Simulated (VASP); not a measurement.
# Ca3PbO (P4/mmm) in VASP: single point with r2SCAN

Aim: the single point of Ca3PbO with r2SCAN.

Program: VASP 6.6.1. These are calculated values, not measurements. Logs are shortened: lines on timing, memory, paths and dates and some standing lists are left out, and cuts for length are marked.

## 1. The cell of the first run

It takes space group P4/mmm (No. 123, tetragonal). The conventional cell has a = 4.847 Å, b = 4.847 Å, c = 4.920 Å, α = 90.00°, β = 90.00°, γ = 90.00°. Within 3.2 Å of Ca (site symmetry mmm) lie 2 O at 2.42 Å. Ca (site symmetry 4/mmm) has 2 O at 2.46 Å within 3.2 Å. Pb (site symmetry 4/mmm) has 12 Ca at 3.43 to 3.45 Å and 8 O at 4.22 Å within 4.5 Å. Within 3.2 Å of O (site symmetry 4/mmm) lie 6 Ca at 2.42 to 2.46 Å.

## 2. Single point, r2SCAN (strain +0.000 along x and y, +0.015 along z)

POSCAR

```
Ca3PbO
1.0
    4.8470000000      0.0000000000      0.0000000000
    0.0000000000      4.8470000000      0.0000000000
    0.0000000000      0.0000000000      4.9197050000
Ca Pb O
3 1 1
Direct
    0.0000000000      0.5000000000      0.5000000000
    0.5000000000      0.0000000000      0.5000000000
    0.5000000000      0.5000000000      0.0000000000
    0.0000000000      0.0000000000      0.0000000000
    0.5000000000      0.5000000000      0.5000000000
```

INCAR.step1

```
ALGO     = Normal         # electronic algorithm
EDIFF    = 1E-5           # SCF threshold, eV
ENCUT    = 660            # plane-wave cutoff, eV
GGA      = PE             # functional
GGA_COMPAT= False        
ISMEAR   = 0              # smearing method
LASPH    = True           # aspherical terms in the spheres
LCHARG   = False          # write CHGCAR
LREAL    = False          # projectors in reciprocal space
LWAVE    = True           # write WAVECAR
NBANDS   = 33             # bands
NELM     = 120            # most SCF steps
PREC     = Accurate       # precision mode
SIGMA    = 0.03           # smearing width, eV
```

INCAR.step2

```
ALGO     = Normal         # electronic algorithm
EDIFF    = 1E-6           # SCF threshold, eV
ENCUT    = 660            # plane-wave cutoff, eV
GGA_COMPAT= False        
ISIF     = 2              # what is computed and relaxed
ISMEAR   = 0              # smearing method
ISTART   = 1            
LASPH    = True           # aspherical terms in the spheres
LCHARG   = False          # write CHGCAR
LMIXTAU  = True         
LREAL    = False          # projectors in reciprocal space
LWAVE    = False          # write WAVECAR
METAGGA  = R2SCAN         # meta-GGA
NBANDS   = 33             # bands
NELM     = 120            # most SCF steps
PREC     = Accurate       # precision mode
SIGMA    = 0.03           # smearing width, eV
```

KPOINTS

```
k-points
0
Gamma
  8 8 8
```

Potentials or basis: VASP PAW PBE potentials, release 64 (Ca_sv, Pb_d, O).

Run with:

```
> cat potpaw_PBE.64/Ca_sv/POTCAR potpaw_PBE.64/Pb_d/POTCAR potpaw_PBE.64/O/POTCAR > POTCAR
> cp INCAR.step1 INCAR
> mpirun -np 1 vasp_std > vasp.out
> cp INCAR.step2 INCAR
> mpirun -np 1 vasp_std > vasp.out
```

OUTCAR:

```text
EDIFF = 1E-6
   ENCUT = 660
   ISIF = 2
   ISMEAR = 0
   ISTART = 1
   LASPH = True
   LREAL = False
   METAGGA = R2SCAN
   NELM = 120
   PREC = Accurate

 ion  position               nearest neighbor table
   1  0.000  0.500  0.500-   5 2.42   5 2.42   4 3.45   4 3.45   4 3.45   4 3.45
   2  0.500  0.000  0.500-   5 2.42   5 2.42   4 3.45   4 3.45   4 3.45   4 3.45
   3  0.500  0.500  0.000-   5 2.46   5 2.46   4 3.43   4 3.43   4 3.43   4 3.43
   4  0.000  0.000  0.000-   3 3.43   3 3.43   3 3.43   3 3.43   2 3.45   1 3.45   2 3.45   1 3.45
                             2 3.45   1 3.45   2 3.45   1 3.45
   5  0.500  0.500  0.500-   1 2.42   2 2.42   2 2.42   1 2.42   3 2.46   3 2.46

  LATTYP: Found a simple tetragonal cell.
 ALAT       =     4.8470000000
 C/A-ratio  =     1.0150000000

  Lattice vectors:

 A1 = (   4.8470000000,   0.0000000000,   0.0000000000)
 A2 = (   0.0000000000,   4.8470000000,   0.0000000000)
 A3 = (   0.0000000000,   0.0000000000,   4.9197050000)

Analysis of symmetry for initial positions (statically):
=====================================================================
 Subroutine PRICEL returns:
 Original cell was already a primitive cell.

 Routine SETGRP: Setting up the symmetry group for a
 simple tetragonal supercell.

 Subroutine GETGRP returns: Found 16 space group operations
 (whereof 16 operations were pure point group operations)
 out of a pool of 16 trial point group operations.

The static configuration has the point symmetry D_4h.

Analysis of symmetry for dynamics (positions and initial velocities):
=====================================================================
 Subroutine PRICEL returns:
 Original cell was already a primitive cell.

 Routine SETGRP: Setting up the symmetry group for a
 simple tetragonal supercell.

 Subroutine GETGRP returns: Found 16 space group operations
 (whereof 16 operations were pure point group operations)
 out of a pool of 16 trial point group operations.

The dynamic configuration has the point symmetry D_4h.

 Subroutine INISYM returns: Found 16 space group operations
 (whereof 16 operations are pure point group operations),
 and found     1 'primitive' translations

----------------------------------------------------------------------------------------

                                     Primitive cell

  volume of cell :     115.5806

  direct lattice vectors                    reciprocal lattice vectors
     4.847000000  0.000000000  0.000000000     0.206313183  0.000000000  0.000000000
     0.000000000  4.847000000  0.000000000     0.000000000  0.206313183  0.000000000
     0.000000000  0.000000000  4.919705000     0.000000000  0.000000000  0.203264220

  length of vectors
     4.847000000  4.847000000  4.919705000     0.206313183  0.206313183  0.203264220

  position of ions in fractional coordinates (direct lattice)
     0.000000000  0.500000000  0.500000000
     0.500000000  0.000000000  0.500000000
     0.500000000  0.500000000  0.000000000
     0.000000000  0.000000000  0.000000000
     0.500000000  0.500000000  0.500000000

  ion indices of the primitive-cell ions
   primitive index   ion index
                 1           1
                 2           2
                 3           3
                 4           4
                 5           5

----------------------------------------------------------------------------------------

 KPOINTS: k-points

Automatic generation of k-mesh.
 Grid dimensions read from file:
 generate k-points for:    8    8    8

 Generating k-lattice:

  Cartesian coordinates                     Fractional coordinates (reciprocal lattice)
     0.025789148  0.000000000  0.000000000     0.125000000  0.000000000  0.000000000
     0.000000000  0.025789148  0.000000000     0.000000000  0.125000000  0.000000000
     0.000000000  0.000000000  0.025408028     0.000000000  0.000000000  0.125000000

  Length of vectors
     0.025789148  0.025789148  0.025408028

  Shift w.r.t. Gamma in fractional coordinates (k-lattice)
     0.000000000  0.000000000  0.000000000

 Subroutine IBZKPT returns following result:
 ===========================================

 Found     75 irreducible k-points:

 Following reciprocal coordinates:
            Coordinates               Weight
  0.000000  0.000000  0.000000      1.000000
  0.125000  0.000000  0.000000      4.000000
  0.250000  0.000000  0.000000      4.000000
  0.375000  0.000000  0.000000      4.000000
  0.500000  0.000000  0.000000      2.000000
  0.125000  0.125000  0.000000      4.000000
[... 16 lines left out ...]
  0.375000  0.125000  0.125000     16.000000
  0.500000  0.125000  0.125000      8.000000
 [... further k-points ...]
   k-points           NKPTS =     75   k-points in BZ     NKDIM =     75   number of bands    NBANDS=     33
   number of dos      NEDOS =    301   number of ions     NIONS =      5
   total plane-waves  NPLWV =  74088
   dimension x,y,z NGX =    42 NGY =   42 NGZ =   42
   dimension x,y,z NGXF=    84 NGYF=   84 NGZF=   84
   ions per type =               3   1   1
   NGX,Y,Z   is equivalent  to a cutoff of  14.41, 14.41, 14.19 a.u.
   NGXF,Y,Z  is equivalent  to a cutoff of  28.81, 28.81, 28.39 a.u.
 SYSTEM =  unknown system
   PREC   = accura    normal or accurate (medium, high low for compatibility)
   ISTART =      1    job   : 0-new  1-cont  2-samecut
   ICHARG =      0    charge: 1-file 2-atom 10-const
   ISPIN  =      1    spin polarized calculation?
   LNONCOLLINEAR =      F non collinear calculations
   LSORBIT =      F    spin-orbit coupling
   LASPH  =      T    aspherical Exc in radial PAW
   ENCUT  =  660.0 eV  48.51 Ry    6.96 a.u.  10.15 10.15 10.31*2*pi/ulx,y,z
   NELM   =    120;   NELMIN=  2; NELMDL=  0     # of ELM steps
   EDIFF  = 0.1E-05   stopping-criterion for ELM
   LREAL  =      F    real-space projection
[... 7 lines left out ...]
   TEBEG  =    0.0;   TEEND  =   0.0 temperature during run
   PSTRESS=    0.0 pullay stress
   NELECT =      50.0000    total number of electrons
   NUPDOWN=      -1.0000    fix difference up-down
   EMIN   =  10.00;   EMAX   =-10.00  energy-range for DOS
   EFERMI =   0.00;   METHOD = LEGACY
   ISMEAR =     0;   SIGMA  =   0.03  broadening in eV -4-tet -1-fermi 0-gaus
   EFERMI_NEDOS =   21; number of points for ismear=-14 and -15
   IALGO  =     38    algorithm
   IMIX   =      4    mixing-type and parameters
     AMIX     =   0.40;   BMIX     =  1.00
     AMIX_MAG =   1.60;   BMIX_MAG =  1.00
  volume/ion in A,a.u.               =      23.12       156.00
  Fermi-wavevector in a.u.,A,eV,Ry     =   1.238140  2.339746 20.857608  1.532991
  Thomas-Fermi vector in A             =   2.372678
   LORBIT       =      0    0 simple, 1 ext, 2 COOP (PROOUT), +10 PAW based schemes
   METAGGA = R2SCAN    functional components
   LHFCALC =     F    Hartree Fock is set to
   AEXX    =    0.0000 exact exchange contribution
   IVDW    =     0    specifies the selected vdW correction
   LEPSILON=     F    determine dielectric tensor
   LRPA    =     F    only Hartree local field effects (RPA)
 non-spin polarized calculation
 Gauss-broadening in eV      SIGMA  =   0.03
  energy-cutoff  :      660.00
  volume of cell :      115.58
 maximum number of plane-waves:      4485
 NGX is ok and might be reduce to    42
   NGX = 21   NGY = 21   NGZ = 21

 number of electron      50.0000008 magnetization

 Free energy of the ion-electron system (eV)
  ---------------------------------------------------
  ext. energy  EPLUGINS =         0.00000000
  ---------------------------------------------------
  free energy    TOTEN  =       -92.16939395 eV

  energy without entropy =      -92.16939311  energy(sigma->0) =      -92.16939353

 E-fermi :   5.2724     XC(G=0): -10.2240

 val. band max:        5.2051245686   @ k =   0.0000   0.0000   0.0000
 cond. band min:       5.3353013820   @ k =   0.0000   0.0000   0.0000
 fundamental gap:      0.1301768134
 Fermi energy:         5.2724097925

 k-point     1 :       0.0000    0.0000    0.0000
  band No.  band energies     occupation
      1     -38.1762      2.00000
      2     -38.1068      2.00000
      3     -38.0960      2.00000
      4     -18.4894      2.00000
      5     -18.4844      2.00000
      6     -18.4844      2.00000
[... 25 lines left out ...]
     32       8.9460      0.00000
     33       8.9849      0.00000

 k-point     2 :       0.1250    0.0000    0.0000
  band No.  band energies     occupation
      1     -38.1737      2.00000
      2     -38.1074      2.00000
      3     -38.0979      2.00000
      4     -18.4853      2.00000
      5     -18.4820      2.00000
      6     -18.4766      2.00000
[... 25 lines left out ...]
     32       8.8715      0.00000
     33       9.0506      0.00000

 k-point     3 :       0.2500    0.0000    0.0000
  band No.  band energies     occupation
      1     -38.1668      2.00000
      2     -38.1102      2.00000
      3     -38.1014      2.00000
      4     -18.4865      2.00000
      5     -18.4623      2.00000
      6     -18.4552      2.00000
[... 25 lines left out ...]
     32       8.5905      0.00000
     33       9.2653      0.00000

 k-point     4 :       0.3750    0.0000    0.0000
  band No.  band energies     occupation
      1     -38.1579      2.00000
      2     -38.1170      2.00000
      3     -38.1031      2.00000
      4     -18.4850      2.00000
      5     -18.4380      2.00000
      6     -18.4285      2.00000
[... 25 lines left out ...]
     32       8.3192      0.00000
     33       9.1745      0.00000

 k-point     5 :       0.5000    0.0000    0.0000
  band No.  band energies     occupation
      1     -38.1529      2.00000
      2     -38.1216      2.00000
      3     -38.1034      2.00000
      4     -18.4826      2.00000
      5     -18.4257      2.00000
      6     -18.4143      2.00000
[... 604 lines left out ...]
 k-point    22 :       0.2500    0.1250    0.1250
  band No.  band energies     occupation
      1     -38.1625      2.00000
      2     -38.1118      2.00000
      3     -38.1039      2.00000
      4     -18.5766      2.00000
      5     -18.4287      2.00000
      6     -18.4069      2.00000
[... 25 lines left out ...]
     32       9.0470      0.00000
     33       9.1105      0.00000

 k-point    23 :       0.3750    0.1250    0.1250
  band No.  band energies     occupation
      1     -38.1541      2.00000
      2     -38.1174      2.00000
      3     -38.1062      2.00000
      4     -18.6115      2.00000
      5     -18.4028      2.00000
      6     -18.3819      2.00000
[... 25 lines left out ...]
     32       8.8787      0.00000
     33       8.9940      0.00000

 k-point    24 :       0.5000    0.1250    0.1250
  band No.  band energies     occupation
      1     -38.1494      2.00000
      2     -38.1215      2.00000
      3     -38.1067      2.00000
      4     -18.6260      2.00000
      5     -18.3894      2.00000
      6     -18.3824      2.00000
[... 25 lines left out ...]
     32       8.6196      0.00000
     33       8.8264      0.00000

 [... further k-points ...]
[... 5 lines left out ...]
  --------------------------------------------------------------------------------------
  -------------------------------------------------------------------------------------
  Total       -0.3056675     -0.3056675     -1.2149256      0.0000000      0.0000000     -0.0000000
  in kB       -4.2371593     -4.2371593    -16.8412822      0.0000000      0.0000000     -0.0000000
  external PRESSURE =      -8.4385336 kB  Pullay stress =       0.0000000 kB

 VOLUME and BASIS-vectors are now :
 -----------------------------------------------------------------------------
  energy-cutoff  :      660.00
  volume of cell :      115.58
      direct lattice vectors                 reciprocal lattice vectors
     4.847000000  0.000000000  0.000000000     0.206313183  0.000000000  0.000000000
     0.000000000  4.847000000  0.000000000     0.000000000  0.206313183  0.000000000
     0.000000000  0.000000000  4.919705000     0.000000000  0.000000000  0.203264220

 POSITION                                       TOTAL-FORCE (eV/Angst)
 -----------------------------------------------------------------------------------
      0.00000      2.42350      2.45985         0.000000      0.000000      0.000000
      2.42350      0.00000      2.45985         0.000000      0.000000      0.000000
      2.42350      2.42350      0.00000         0.000000      0.000000      0.000000
      0.00000      0.00000      0.00000         0.000000      0.000000      0.000000
      2.42350      2.42350      2.45985         0.000000      0.000000      0.000000
 -----------------------------------------------------------------------------------
    total drift:                                0.000000     -0.000000     -0.000000

  FREE ENERGIE OF THE ION-ELECTRON SYSTEM (eV)
  ---------------------------------------------------
  free  energy   TOTEN  =       -92.1693939487 eV

  energy  without entropy=      -92.1693931086  energy(sigma->0) =      -92.16939353
```

It took 15 min on 1 thread of Intel Xeon 6975P-C (Granite Rapids), shared host; peak memory 0.55 GiB.

What came out:

| Item | Value |
| --- | --- |
| Free energy | -92.1694 eV |
| Pressure | -0.8 GPa |
| Band gap on the k mesh | 0.13 eV |

Stress tensor (GPa, compression positive):
```
-0.42  0.00  0.00
 0.00 -0.42  0.00
 0.00  0.00 -1.68
```

Caveat: the cell differs from its parent crystal (strain +0.000 along x and y, +0.015 along z); the PAW data sets were made with another functional, which shifts forces and pressure a little; spin-orbit coupling is left out, which moves the levels of the heavy elements.
